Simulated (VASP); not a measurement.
# Ti4CO2 in VASP: further runs

Ti4CO2 is run at these levels: PBE; tasks: single point.

Program: VASP 6.6.1. These are calculated values, not measurements. Logs are shortened: lines on timing, memory, paths and dates and some standing lists are left out, and cuts for length are marked.

## (1) The cell of the first run

The cell holds a slab with vacuum, 7 atoms: a = 2.979 Å, b = 2.979 Å, c = 22.829 Å, α = 90.00°, β = 90.00°, γ = 120.00°.

## (2) Single point, PBE

Input file INCAR:

```
ALGO = Normal ; DIPOL = 0.5 0.5 0.371
EDIFF = 1E-6 ; ENCUT = 520
GGA = PE ; GGA_COMPAT = False
IDIPOL = 3 ; ISIF = 2
ISMEAR = 0 ; LASPH = True
LCHARG = True ; LDIPOL = True
LELF = True ; LREAL = False
LVACPOTAV = True ; LVHAR = True
LWAVE = False ; NBANDS = 41
NELM = 120 ; NELMDL = -8
PREC = Accurate ; SIGMA = 0.1
```

Input file KPOINTS:

```
k-points
0
Gamma
  9 9 1
```

Input file POSCAR:

```
Ti4CO2
1.0
    2.9788563649      0.0000000000      0.0000000000
   -1.4894281825      2.5797652862      0.0000000000
    0.0000000000      0.0000000000     22.8294033475
Ti O C
4 2 1
Direct
    0.3333333333      0.6666666667      0.1752126387
    0.6666666667      0.3333333333      0.2872878942
    0.3333333333      0.6666666667      0.3868265946
    0.6666666667      0.3333333333      0.4962636638
    0.0000000000      0.0000000000      0.2312502664
    0.0000000000      0.0000000000      0.4408221888
    0.6666666667      0.5000000000      0.5767264747
```

Potentials or basis: VASP PAW PBE potentials, release 64 (Ti_sv, O, C).

On the command line:

```bash
$ cat potpaw_PBE.64/Ti_sv/POTCAR potpaw_PBE.64/O/POTCAR potpaw_PBE.64/C/POTCAR > POTCAR
$ mpirun -np 1 vasp_std > vasp.out
```

OUTCAR:

```text
EDIFF = 1E-6
   ENCUT = 520
   GGA = PE
   ISIF = 2
   ISMEAR = 0
   LASPH = True
   LREAL = False
   NELM = 120
   NELMDL = -8
   PREC = Accurate

 ion  position               nearest neighbor table
   1  0.333  0.667  0.175-   5 2.14   5 2.14   5 2.14
   2  0.667  0.333  0.287-   5 2.14   5 2.14   5 2.14   3 2.85   3 2.85   3 2.85
   3  0.333  0.667  0.387-   6 2.12   6 2.12   6 2.12   2 2.85   2 2.85   2 2.85
   4  0.667  0.333  0.496-   7 1.90   6 2.14   6 2.14   6 2.14
   5  0.000  0.000  0.231-   1 2.14   1 2.14   1 2.14   2 2.14   2 2.14   2 2.14
   6  0.000  0.000  0.441-   3 2.12   3 2.12   3 2.12   4 2.14   4 2.14   4 2.14
   7  0.667  0.500  0.577-   4 1.90

  LATTYP: Found a hexagonal cell.
 ALAT       =     2.9788563649
 C/A-ratio  =     7.6638147500

  Lattice vectors:

 A1 = (   2.9788563649,   0.0000000000,   0.0000000000)
 A2 = (  -1.4894281825,   2.5797652862,   0.0000000000)
 A3 = (   0.0000000000,   0.0000000000,  22.8294033475)

Analysis of symmetry for initial positions (statically):
=====================================================================
 Subroutine PRICEL returns:
 Original cell was already a primitive cell.

 Routine SETGRP: Setting up the symmetry group for a
 hexagonal supercell.

 Subroutine GETGRP returns: Found  1 space group operations
 (whereof  1 operations were pure point group operations)
 out of a pool of 24 trial point group operations.

The static configuration has the point symmetry C_1 .

Analysis of symmetry for dynamics (positions and initial velocities):
=====================================================================
 Subroutine PRICEL returns:
 Original cell was already a primitive cell.

 Routine SETGRP: Setting up the symmetry group for a
 hexagonal supercell.

 Subroutine GETGRP returns: Found  1 space group operations
 (whereof  1 operations were pure point group operations)
 out of a pool of 24 trial point group operations.

The dynamic configuration has the point symmetry C_1 .

 Subroutine INISYM returns: Found  1 space group operations
 (whereof  1 operations are pure point group operations),
 and found     1 'primitive' translations

----------------------------------------------------------------------------------------

                                     Primitive cell

  volume of cell :     175.4383

  direct lattice vectors                    reciprocal lattice vectors
     2.978856365  0.000000000  0.000000000     0.335699301  0.193816082  0.000000000
    -1.489428182  2.579765286  0.000000000     0.000000000  0.387632164  0.000000000
     0.000000000  0.000000000 22.829403348     0.000000000  0.000000000  0.043803160

  length of vectors
     2.978856365  2.978856365 22.829403348     0.387632164  0.387632164  0.043803160

  position of ions in fractional coordinates (direct lattice)
     0.333333333  0.666666667  0.175212639
     0.666666667  0.333333333  0.287287894
     0.333333333  0.666666667  0.386826595
     0.666666667  0.333333333  0.496263664
     0.000000000  0.000000000  0.231250266
     0.000000000  0.000000000  0.440822189
     0.666666667  0.500000000  0.576726475

  ion indices of the primitive-cell ions
   primitive index   ion index
                 1           1
                 2           2
                 3           3
                 4           4
                 5           5
                 6           6
                 7           7

----------------------------------------------------------------------------------------

 KPOINTS: k-points

Automatic generation of k-mesh.
 Grid dimensions read from file:
 generate k-points for:    9    9    1

 Generating k-lattice:

  Cartesian coordinates                     Fractional coordinates (reciprocal lattice)
     0.037299922  0.021535120  0.000000000     0.111111111  0.000000000  0.000000000
     0.000000000  0.043070240  0.000000000     0.000000000  0.111111111  0.000000000
     0.000000000  0.000000000  0.043803160     0.000000000  0.000000000  1.000000000

  Length of vectors
     0.043070240  0.043070240  0.043803160

  Shift w.r.t. Gamma in fractional coordinates (k-lattice)
     0.000000000  0.000000000  0.000000000

 Subroutine IBZKPT returns following result:
 ===========================================

 Found     41 irreducible k-points:

 Following reciprocal coordinates:
            Coordinates               Weight
  0.000000  0.000000  0.000000      1.000000
  0.111111  0.000000  0.000000      2.000000
  0.000000  0.111111  0.000000      2.000000
 -0.111111  0.111111  0.000000      2.000000
  0.222222 -0.000000  0.000000      2.000000
  0.000000  0.222222  0.000000      2.000000
[... 16 lines left out ...]
  0.333333  0.111111  0.000000      2.000000
 -0.111111  0.444444  0.000000      2.000000
 [... further k-points ...]
   k-points           NKPTS =     41   k-points in BZ     NKDIM =     41   number of bands    NBANDS=     41
   number of dos      NEDOS =    301   number of ions     NIONS =      7
   total plane-waves  NPLWV = 103680
   dimension x,y,z NGX =    24 NGY =   24 NGZ =  180
   dimension x,y,z NGXF=    48 NGYF=   48 NGZF=  360
   ions per type =               4   2   1
   NGX,Y,Z   is equivalent  to a cutoff of  13.39, 13.39, 13.11 a.u.
   NGXF,Y,Z  is equivalent  to a cutoff of  26.79, 26.79, 26.22 a.u.
 SYSTEM =  unknown system
   PREC   = accura    normal or accurate (medium, high low for compatibility)
   ISTART =      0    job   : 0-new  1-cont  2-samecut
   ICHARG =      2    charge: 1-file 2-atom 10-const
   ISPIN  =      1    spin polarized calculation?
   LNONCOLLINEAR =      F non collinear calculations
   LSORBIT =      F    spin-orbit coupling
   LASPH  =      T    aspherical Exc in radial PAW
   ENCUT  =  520.0 eV  38.22 Ry    6.18 a.u.   5.54  5.54 42.45*2*pi/ulx,y,z
   NELM   =    120;   NELMIN=  2; NELMDL= -8     # of ELM steps
   EDIFF  = 0.1E-05   stopping-criterion for ELM
   LREAL  =      F    real-space projection
   EDIFFG = 0.1E-04   stopping-criterion for IOM
   NSW    =      0    number of steps for IOM
   IBRION =     -1    ionic relax: 0-MD 1-quasi-New 2-CG
   NFREE  =      0    steps in history (QN), initial steepest desc. (CG)
   ISIF   =      2    stress and relaxation
   ISYM   =      2    0-nonsym 1-usesym 2-fastsym
   POTIM  = 0.5000    time-step for ionic-motion
   TEBEG  =    0.0;   TEEND  =   0.0 temperature during run
   PSTRESS=    0.0 pullay stress
   NELECT =      64.0000    total number of electrons
   NUPDOWN=      -1.0000    fix difference up-down
   EMIN   =  10.00;   EMAX   =-10.00  energy-range for DOS
   EFERMI =   0.00;   METHOD = LEGACY
   ISMEAR =     0;   SIGMA  =   0.10  broadening in eV -4-tet -1-fermi 0-gaus
   EFERMI_NEDOS =   21; number of points for ismear=-14 and -15
   IALGO  =     38    algorithm
   IMIX   =      4    mixing-type and parameters
     AMIX     =   0.40;   BMIX     =  1.00
     AMIX_MAG =   1.60;   BMIX_MAG =  1.00
  volume/ion in A,a.u.               =      25.06       169.13
  Fermi-wavevector in a.u.,A,eV,Ry     =   1.169751  2.210509 18.617085  1.368317
  Thomas-Fermi vector in A             =   2.306219
   LORBIT       =      0    0 simple, 1 ext, 2 COOP (PROOUT), +10 PAW based schemes
   GGA     = PE    functional components
   LHFCALC =     F    Hartree Fock is set to
   AEXX    =    0.0000 exact exchange contribution
   IVDW    =     0    specifies the selected vdW correction
   LEPSILON=     F    determine dielectric tensor
   LRPA    =     F    only Hartree local field effects (RPA)
 non-spin polarized calculation
 Gauss-broadening in eV      SIGMA  =   0.10
  energy-cutoff  :      520.00
  volume of cell :      175.44
 maximum number of plane-waves:      4789
 NGX is ok and might be reduce to    24
   NGX = 11   NGY = 11   NGZ = 85

 dipolmoment           0.000000      0.000000     -0.038411 electrons x Angstroem

 number of electron      64.0000012 magnetization

 dipolmoment           0.000000      0.000000      0.117275 electrons x Angstroem

 Free energy of the ion-electron system (eV)
  ---------------------------------------------------
  ext. energy  EPLUGINS =         0.00000000
  ---------------------------------------------------
  free energy    TOTEN  =       -54.78688459 eV

  energy without entropy =      -54.73457369  energy(sigma->0) =      -54.76072914

 E-fermi :   1.1790     XC(G=0):  -6.5890

 val. band max:        1.1723064773   @ k =  -0.3333  -0.4444   0.0000
 cond. band min:       1.1863613662   @ k =  -0.1111   0.3333   0.0000
 fundamental gap:      0.0140548889
 Fermi energy:         1.1789570093

 k-point     1 :       0.0000    0.0000    0.0000
  band No.  band energies     occupation
      1     -56.2052      2.00000
      2     -56.0557      2.00000
      3     -55.9822      2.00000
      4     -55.6933      2.00000
      5     -32.7433      2.00000
      6     -32.5162      2.00000
[... 33 lines left out ...]
     40       2.5380      0.00000
     41       2.6679      0.00000

 k-point     2 :       0.1111    0.0000    0.0000
  band No.  band energies     occupation
      1     -56.1976      2.00000
      2     -56.0462      2.00000
      3     -55.9766      2.00000
      4     -55.6857      2.00000
      5     -32.7259      2.00000
      6     -32.5020      2.00000
[... 33 lines left out ...]
     40       2.6590      0.00000
     41       2.8457      0.00000

 k-point     3 :       0.0000    0.1111    0.0000
  band No.  band energies     occupation
      1     -56.1976      2.00000
      2     -56.0462      2.00000
      3     -55.9766      2.00000
      4     -55.6857      2.00000
      5     -32.7259      2.00000
      6     -32.5019      2.00000
[... 875 lines left out ...]
      2     -55.9755      2.00000
      3     -55.9429      2.00000
      4     -55.6331      2.00000
      5     -32.6441      2.00000
      6     -32.5694      2.00000
[... 33 lines left out ...]
     40       3.4207      0.00000
     41       3.6114      0.00000

 k-point    24 :      -0.1111    0.4444    0.0000
  band No.  band energies     occupation
      1     -56.1451      2.00000
      2     -55.9755      2.00000
      3     -55.9429      2.00000
      4     -55.6331      2.00000
      5     -32.6433      2.00000
      6     -32.5703      2.00000
[... 33 lines left out ...]
     40       3.4174      0.00000
     41       3.6573      0.00000

 [... further k-points ...]

------------------------ aborting loop because EDIFF is reached ----------------------------------------

  FORCE on cell =-STRESS in cart. coord.  units (eV):
  Direction    XX          YY          ZZ          XY          YZ          ZX
  --------------------------------------------------------------------------------------
  -------------------------------------------------------------------------------------
  Total       -1.7008526     -2.0469372      0.3087536     -0.3964885      2.2388294     -1.6323385
  in kB      -15.5329140    -18.6935068      2.8196700     -3.6209028     20.4459489    -14.9072138
  external PRESSURE =     -10.4689169 kB  Pullay stress =       0.0000000 kB

 VOLUME and BASIS-vectors are now :
 -----------------------------------------------------------------------------
  energy-cutoff  :      520.00
  volume of cell :      175.44
      direct lattice vectors                 reciprocal lattice vectors
     2.978856365  0.000000000  0.000000000     0.335699301  0.193816082  0.000000000
    -1.489428182  2.579765286  0.000000000     0.000000000  0.387632164  0.000000000
     0.000000000  0.000000000 22.829403348     0.000000000  0.000000000  0.043803160

 POSITION                                       TOTAL-FORCE (eV/Angst)
 -----------------------------------------------------------------------------------
     -0.00000      1.71984      4.00000         0.005720     -0.008827      0.120774
      1.48943      0.85992      6.55861        -0.002957      0.009749     -0.233594
     -0.00000      1.71984      8.83102         0.023085     -0.008986     -0.474761
      1.48943      0.85992     11.32940         0.415388     -0.868276      0.344376
      0.00000      0.00000      5.27931        -0.000387      0.000086      0.192843
      0.00000      0.00000     10.06371         0.238286     -0.189876     -0.010265
      1.24119      1.28988     13.16632        -0.679134      1.066129      0.060627
 -----------------------------------------------------------------------------------
    total drift:                                0.000014     -0.000031     -0.000447

  FREE ENERGIE OF THE ION-ELECTRON SYSTEM (eV)
  ---------------------------------------------------
  free  energy   TOTEN  =       -54.7868845913 eV

  energy  without entropy=      -54.7345736858  energy(sigma->0) =      -54.76072914

 vacuum level on the upper side and lower side of the slab         8.617         5.856
```

Run time: 12 min. Hardware: 1 thread of Intel Xeon Platinum 8375C at 2.90GHz (Ice Lake), shared host; peak memory 0.46 GiB.

Results:

```yaml
Free_energy: -54.7869 eV
Largest_force: 1.266 eV/Å
Band_gap_on_the_k_mesh: zero (bands 32 and 33 overlap by 0.37 eV)
```

Forces in eV/Å, atoms in the order of the input:
```
Ti   0.006 -0.009  0.121
Ti  -0.003  0.010 -0.234
Ti   0.023 -0.009 -0.475
Ti   0.415 -0.868  0.344
O    0.000  0.000  0.193
O    0.238 -0.190 -0.010
C   -0.679  1.066  0.061
```

## (3) Single point, PBE

Input file INCAR:

```
PREC     = Accurate       # precision mode
ENCUT    = 520            # plane-wave cutoff, eV
EDIFF    = 1E-6           # SCF threshold, eV
ISMEAR   = 0              # smearing method
SIGMA    = 0.1            # smearing width, eV
LREAL    = F              # projectors in reciprocal space
LASPH    = T              # aspherical terms in the spheres
NELM     = 120            # most SCF steps
ALGO     = Normal         # electronic algorithm
ISIF     = 2              # what is computed and relaxed
LWAVE    = F              # write WAVECAR
LCHARG   = F              # write CHGCAR
LDIPOL   = T            
IDIPOL   = 3            
DIPOL    = 0.5 0.5 0.367
GGA      = PE             # functional
NBANDS   = 41             # bands
GGA_COMPAT= F            
NELMDL   = -8
```

Input file KPOINTS:

```
regular mesh
0
Gamma
  9 9 1
```

Changes to POSCAR since step 2:

```diff
@@ -14,2 +14,2 @@
     0.0000000000      0.0000000000      0.4408221888
-    0.6666666667      0.5000000000      0.5767264747
+    0.8333333333      1.0000000000      0.5501277555
```

Potentials or basis: VASP PAW PBE potentials, release 64 (Ti_sv, O, C).

On the command line:

```bash
$ cat potpaw_PBE.64/Ti_sv/POTCAR potpaw_PBE.64/O/POTCAR potpaw_PBE.64/C/POTCAR > POTCAR
$ mpirun -np 1 vasp_std > vasp.out
```

Wall time 12 min (1 thread of Intel Xeon Platinum 8375C at 2.90GHz (Ice Lake), shared host); peak memory 0.46 GiB.

It converged, with:

```yaml
Free_energy: -56.2235 eV
Largest_force: 3.453 eV/Å
Band_gap_on_the_k_mesh: zero (bands 32 and 33 overlap by 0.35 eV)
```

Forces in eV/Å, atoms in the order of the input:
```
Ti   0.004  0.008  0.106
Ti   0.020 -0.015 -0.150
Ti   0.032  0.027 -0.753
Ti  -2.174  1.679  2.092
O   -0.004 -0.003  0.178
O    0.560  0.194 -1.525
C    1.561 -1.890  0.053
```

Levels at points of the mesh, in eV from the Fermi level:
```
           k point  band 29  band 30  band 31  band 32  band 33  band 34  band 35  band 36
(0.00, 0.00, 0.00)    -0.87    -0.46    -0.14     0.22     0.39     0.41     0.85     0.95
```

## (4) Single point, PBE

Input file INCAR:

```
SYSTEM = Ti4CO2
  ALGO = Normal
  DIPOL = 0.5 0.5 0.367
  EDIFF = 1E-6
  ENCUT = 520
  GGA = PE
  GGA_COMPAT = .False.
  IDIPOL = 3
  ISIF = 2
  ISMEAR = 0
  LASPH = .True.
  LCHARG = .False.
  LDIPOL = .True.
  LREAL = .False.
  LWAVE = .False.
  NBANDS = 41
  NELM = 120
  NELMDL = -8
  PREC = Accurate
  SIGMA = 0.1
```

Input file KPOINTS:

```
k-points
0
Gamma
  9 9 1
  0 0 0
```

Changes to POSCAR since step 3:

```diff
@@ -14,2 +14,2 @@
     0.0000000000      0.0000000000      0.4408221888
-    0.8333333333      1.0000000000      0.5501277555
+    1.1666666667      0.6666666667      0.5495255792
```

On the command line:

```bash
$ cat potpaw_PBE.64/Ti_sv/POTCAR potpaw_PBE.64/O/POTCAR potpaw_PBE.64/C/POTCAR > POTCAR
$ mpirun -np 1 vasp_std > vasp.out
```

Wall time 14 min (1 thread of Intel Xeon Platinum 8375C at 2.90GHz (Ice Lake), shared host); peak memory 0.45 GiB.

The run converged. Its results:

- Free energy: -56.4110 eV
- Largest force: 2.598 eV/Å
- Band gap on the k mesh: zero (bands 32 and 33 overlap by 0.26 eV)

Forces on the atoms (eV/Å):
```
Ti  -0.016 -0.007  0.089
Ti  -0.015  0.009 -0.098
Ti  -0.061  0.018 -0.973
Ti  -0.907 -1.733  1.706
O    0.014  0.001  0.185
O   -0.902 -0.073 -0.962
C    1.887  1.785  0.052
```

Levels at points of the mesh, in eV from the Fermi level:
```
           k point  band 29  band 30  band 31  band 32  band 33  band 34  band 35  band 36
(0.00, 0.00, 0.00)    -0.61    -0.46    -0.25     0.14     0.36     0.41     0.73     0.91
```

## (5) Overview

| cell | gap on the mesh (eV) | largest force (eV/Å) |
| --- | --- | --- |
| as given, atomic positions A | none | 1.27 |
| as given, atomic positions B | none | 3.45 |
| as given, atomic positions C | none | 2.60 |

Alike in all rows: task single point; level PBE; potentials or basis VASP PAW PBE potentials, release 64 (Ti_sv, O, C); no spin polarisation; k mesh 9 × 9 × 1; cutoff (eV) 520; smearing gaussian 0.1 eV.

Absolute energies hang on the potentials; compare differences alone.
